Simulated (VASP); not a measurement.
# BaGa2H2 (P-3m1) in VASP: further runs, part 2 of 2

VASP 6.6.1.

## 4. Single point, PBEsol (17.66 Å³/atom)

This run uses another cell than the first one, of 17.66 Å³/atom.

INCAR reads:

```
SYSTEM = BaGa2H2
PREC     = Accurate       ! precision mode
ENCUT    = 520            ! plane-wave cutoff, eV
EDIFF    = 1E-7           ! SCF threshold, eV
ISMEAR   = 0              ! smearing method
SIGMA    = 0.1            ! smearing width, eV
LREAL    = .False.        ! projectors in reciprocal space
LASPH    = .True.         ! aspherical terms in the spheres
NELM     = 60             ! most SCF steps
ALGO     = Normal         ! electronic algorithm
ISIF     = 2              ! what is computed and relaxed
LWAVE    = .False.        ! write WAVECAR
LCHARG   = .True.         ! write CHGCAR
GGA      = PS             ! functional
LELF     = .True.         ! ELF
LVHAR    = .True.       
NBANDS   = 27             ! bands
```

KPOINTS reads:

```
regular mesh
0
Gamma
  12 12 8
  0 0 0
```

POSCAR reads:

```
BaGa2H2
1.0
    4.5400048478      0.0000000000      0.0000000000
   -2.2700024239      3.9317595315      0.0000000000
    0.0000000000      0.0000000000      4.9461803598
Ba Ga H
1 2 2
Direct
    0.0000000000      0.0000000000      0.0000000000
    0.3333333333      0.6666666667      0.4700545491
    0.6666666667      0.3333333333      0.5299454509
    0.3333333333      0.6666666667      0.1269334041
    0.6666666667      0.3333333333      0.8730665959
```

Potentials or basis: VASP PAW PBE potentials, release 64 (Ba_sv, Ga_d, H).

The run is started by

```console
$ cat potpaw_PBE.64/Ba_sv/POTCAR potpaw_PBE.64/Ga_d/POTCAR potpaw_PBE.64/H/POTCAR > POTCAR
$ mpirun -np 1 vasp_std > vasp.out
```

OUTCAR:

```text
SYSTEM = BaGa2H2
   PREC = Accurate
   ENCUT = 520
   EDIFF = 1E-7
   ISMEAR = 0
   LREAL = .False.
   LASPH = .True.
   NELM = 60
   ISIF = 2
   GGA = PS

 ion  position               nearest neighbor table
   1  0.000  0.000  0.000-   4 2.70   5 2.70   5 2.70   4 2.70   5 2.70   4 2.70   2 3.50   3 3.50
                             2 3.50   3 3.50   3 3.50   2 3.50   3 3.71   2 3.71   3 3.71   2 3.71
   2  0.333  0.667  0.470-   4 1.70   3 2.64   3 2.64   3 2.64   1 3.50   1 3.50   1 3.50   1 3.71
                             1 3.71   1 3.71
   3  0.667  0.333  0.530-   5 1.70   2 2.64   2 2.64   2 2.64   1 3.50   1 3.50   1 3.50   1 3.71
                             1 3.71   1 3.71
   4  0.333  0.667  0.127-   2 1.70   1 2.70   1 2.70   1 2.70
   5  0.667  0.333  0.873-   3 1.70   1 2.70   1 2.70   1 2.70

  LATTYP: Found a hexagonal cell.
 ALAT       =     4.5400048478
 C/A-ratio  =     1.0894658763

  Lattice vectors:

 A1 = (   4.5400048478,   0.0000000000,   0.0000000000)
 A2 = (  -2.2700024239,   3.9317595315,   0.0000000000)
 A3 = (   0.0000000000,   0.0000000000,   4.9461803598)

Analysis of symmetry for initial positions (statically):
=====================================================================
 Subroutine PRICEL returns:
 Original cell was already a primitive cell.

 Routine SETGRP: Setting up the symmetry group for a
 hexagonal supercell.

 Subroutine GETGRP returns: Found 12 space group operations
 (whereof 12 operations were pure point group operations)
 out of a pool of 24 trial point group operations.

The static configuration has the point symmetry D_3d.

Analysis of symmetry for dynamics (positions and initial velocities):
=====================================================================
 Subroutine PRICEL returns:
 Original cell was already a primitive cell.

 Routine SETGRP: Setting up the symmetry group for a
 hexagonal supercell.

 Subroutine GETGRP returns: Found 12 space group operations
[... 124 lines left out ...]
   ISMEAR =     0;   SIGMA  =   0.10  broadening in eV -4-tet -1-fermi 0-gaus
   EFERMI_NEDOS =   21; number of points for ismear=-14 and -15
   IALGO  =     38    algorithm
   IMIX   =      4    mixing-type and parameters
     AMIX     =   0.40;   BMIX     =  1.00
     AMIX_MAG =   1.60;   BMIX_MAG =  1.00
  volume/ion in A,a.u.               =      17.66       119.16
  Fermi-wavevector in a.u.,A,eV,Ry     =   1.236037  2.335772 20.786825  1.527789
  Thomas-Fermi vector in A             =   2.370662
   LORBIT       =      0    0 simple, 1 ext, 2 COOP (PROOUT), +10 PAW based schemes
   GGA     = PS    functional components
   LHFCALC =     F    Hartree Fock is set to
   AEXX    =    0.0000 exact exchange contribution
   IVDW    =     0    specifies the selected vdW correction
   LEPSILON=     F    determine dielectric tensor
   LRPA    =     F    only Hartree local field effects (RPA)
 non-spin polarized calculation
 Gauss-broadening in eV      SIGMA  =   0.10
  energy-cutoff  :      520.00
  volume of cell :       88.29
 maximum number of plane-waves:      2413
 NGX is ok and might be reduce to    36
   NGX = 17   NGY = 17   NGZ = 19

 number of electron      37.9999990 magnetization

 Free energy of the ion-electron system (eV)
  ---------------------------------------------------
  ext. energy  EPLUGINS =         0.00000000
  ---------------------------------------------------
  free energy    TOTEN  =       -17.77905421 eV

  energy without entropy =      -17.77739731  energy(sigma->0) =      -17.77822576

 E-fermi :   3.4967     XC(G=0):  -9.8407

 val. band max:        3.4016709665   @ k =   0.4167  -0.0000   0.0000
 cond. band min:       3.5006445783   @ k =   0.4167  -0.0000   0.1250
 fundamental gap:      0.0989736117
 Fermi energy:         3.4966808747

 k-point     1 :       0.0000    0.0000    0.0000
  band No.  band energies     occupation
      1     -24.4118      2.00000
      2     -11.2685      2.00000
      3     -11.1498      2.00000
      4     -11.1498      2.00000
      5     -11.1491      2.00000
      6     -11.1491      2.00000
[... 709 lines left out ...]
     26       8.1487      0.00000
     27       8.5401      0.00000

 [... further k-points ...]
[... 5 lines left out ...]
  --------------------------------------------------------------------------------------
  -------------------------------------------------------------------------------------
  Total       -1.0421655     -1.0421655     -1.1174068      0.0000000      0.0000000      0.0000000
  in kB      -18.9118513    -18.9118513    -20.2772330      0.0000000      0.0000000      0.0000000
  external PRESSURE =     -19.3669785 kB  Pullay stress =       0.0000000 kB

 VOLUME and BASIS-vectors are now :
 -----------------------------------------------------------------------------
  energy-cutoff  :      520.00
  volume of cell :       88.29
      direct lattice vectors                 reciprocal lattice vectors
     4.540004848  0.000000000  0.000000000     0.220264082  0.127169527  0.000000000
    -2.270002424  3.931759532  0.000000000     0.000000000  0.254339054  0.000000000
     0.000000000  0.000000000  4.946180360     0.000000000  0.000000000  0.202176210

 POSITION                                       TOTAL-FORCE (eV/Angst)
 -----------------------------------------------------------------------------------
      0.00000      0.00000      0.00000         0.000000     -0.000000     -0.000000
     -0.00000      2.62117      2.32497         0.000000     -0.000000     -0.007056
      2.27000      1.31059      2.62121        -0.000000     -0.000000      0.007056
     -0.00000      2.62117      0.62784         0.000000      0.000000      0.024668
      2.27000      1.31059      4.31834         0.000000      0.000000     -0.024668
 -----------------------------------------------------------------------------------
    total drift:                                0.000000      0.000000     -0.000000

  FREE ENERGIE OF THE ION-ELECTRON SYSTEM (eV)
  ---------------------------------------------------
  free  energy   TOTEN  =       -17.7790542081 eV

  energy  without entropy=      -17.7773973141  energy(sigma->0) =      -17.77822576
```

stdout:

```text
POSCAR found type information on POSCAR BaGaH
 POSCAR found :  3 types and       5 ions
 scaLAPACK will be used
 -----------------------------------------------------------------------------
|                                                                             |
|                                                                             |
|     You enforced a specific xc type in the INCAR file but a different       |
|     I HOPE YOU KNOW WHAT YOU ARE DOING!                                     |
|                                                                             |
 -----------------------------------------------------------------------------

 LDA part: xc-table for (Slater+PW92), standard interpolation
 POSCAR, INCAR and KPOINTS ok, starting setup
 FFT: planning ... GRIDC
 FFT: planning ... GRID_SOFT
 FFT: planning ... GRID
 WAVECAR not read
 entering main loop
```

Wall time 2.7 min (1 thread of Intel Xeon 6975P-C (Granite Rapids), shared host); peak memory 0.43 GiB.

Results:

```
Free energy            : -17.7791 eV
Pressure               : -1.9 GPa
Largest force          : 0.025 eV/Å
Band gap on the k mesh : zero (bands 19 and 20 overlap by 0.68 eV)
```

Forces on the atoms (eV/Å):
```
Ba   0.000  0.000  0.000
Ga   0.000  0.000 -0.007
Ga   0.000  0.000  0.007
H    0.000  0.000  0.025
H    0.000  0.000 -0.025
```

Caveat: the PAW data sets were made with another functional, which shifts forces and pressure a little; spin-orbit coupling is left out, which moves the levels of the heavy elements.

## 5. Overview

| cell | gap on the mesh (eV) | pressure (GPa) | largest force (eV/Å) |
| --- | --- | --- | --- |
| a = 4.484, b = 4.484, c = 4.784 Å, angles 90.0, 90.0, 120.0°, 5 atoms, atomic positions A | none | 0.4 | 0.03 |
| a = 4.511, b = 4.511, c = 4.867 Å, angles 90.0, 90.0, 120.0°, 5 atoms, atomic positions B | none | -0.8 | 0.02 |
| a = 4.540, b = 4.540, c = 4.946 Å, angles 90.0, 90.0, 120.0°, 5 atoms, atomic positions C | none | -1.9 | 0.02 |

Alike in all rows: task single point; level PBEsol; potentials or basis VASP PAW PBE potentials, release 64 (Ba_sv, Ga_d, H); no spin polarisation; k mesh 12 × 12 × 8; cutoff (eV) 520; smearing gaussian 0.1 eV.

Caveats: the PAW data sets were made with another functional, which shifts forces and pressure a little; spin-orbit coupling is left out, which moves the levels of the heavy elements.

Total energies depend on the potentials used, so only differences within one code and one set of settings carry meaning.

The gap in the log of VASP goes by the Fermi energy; the results here count the filled bands.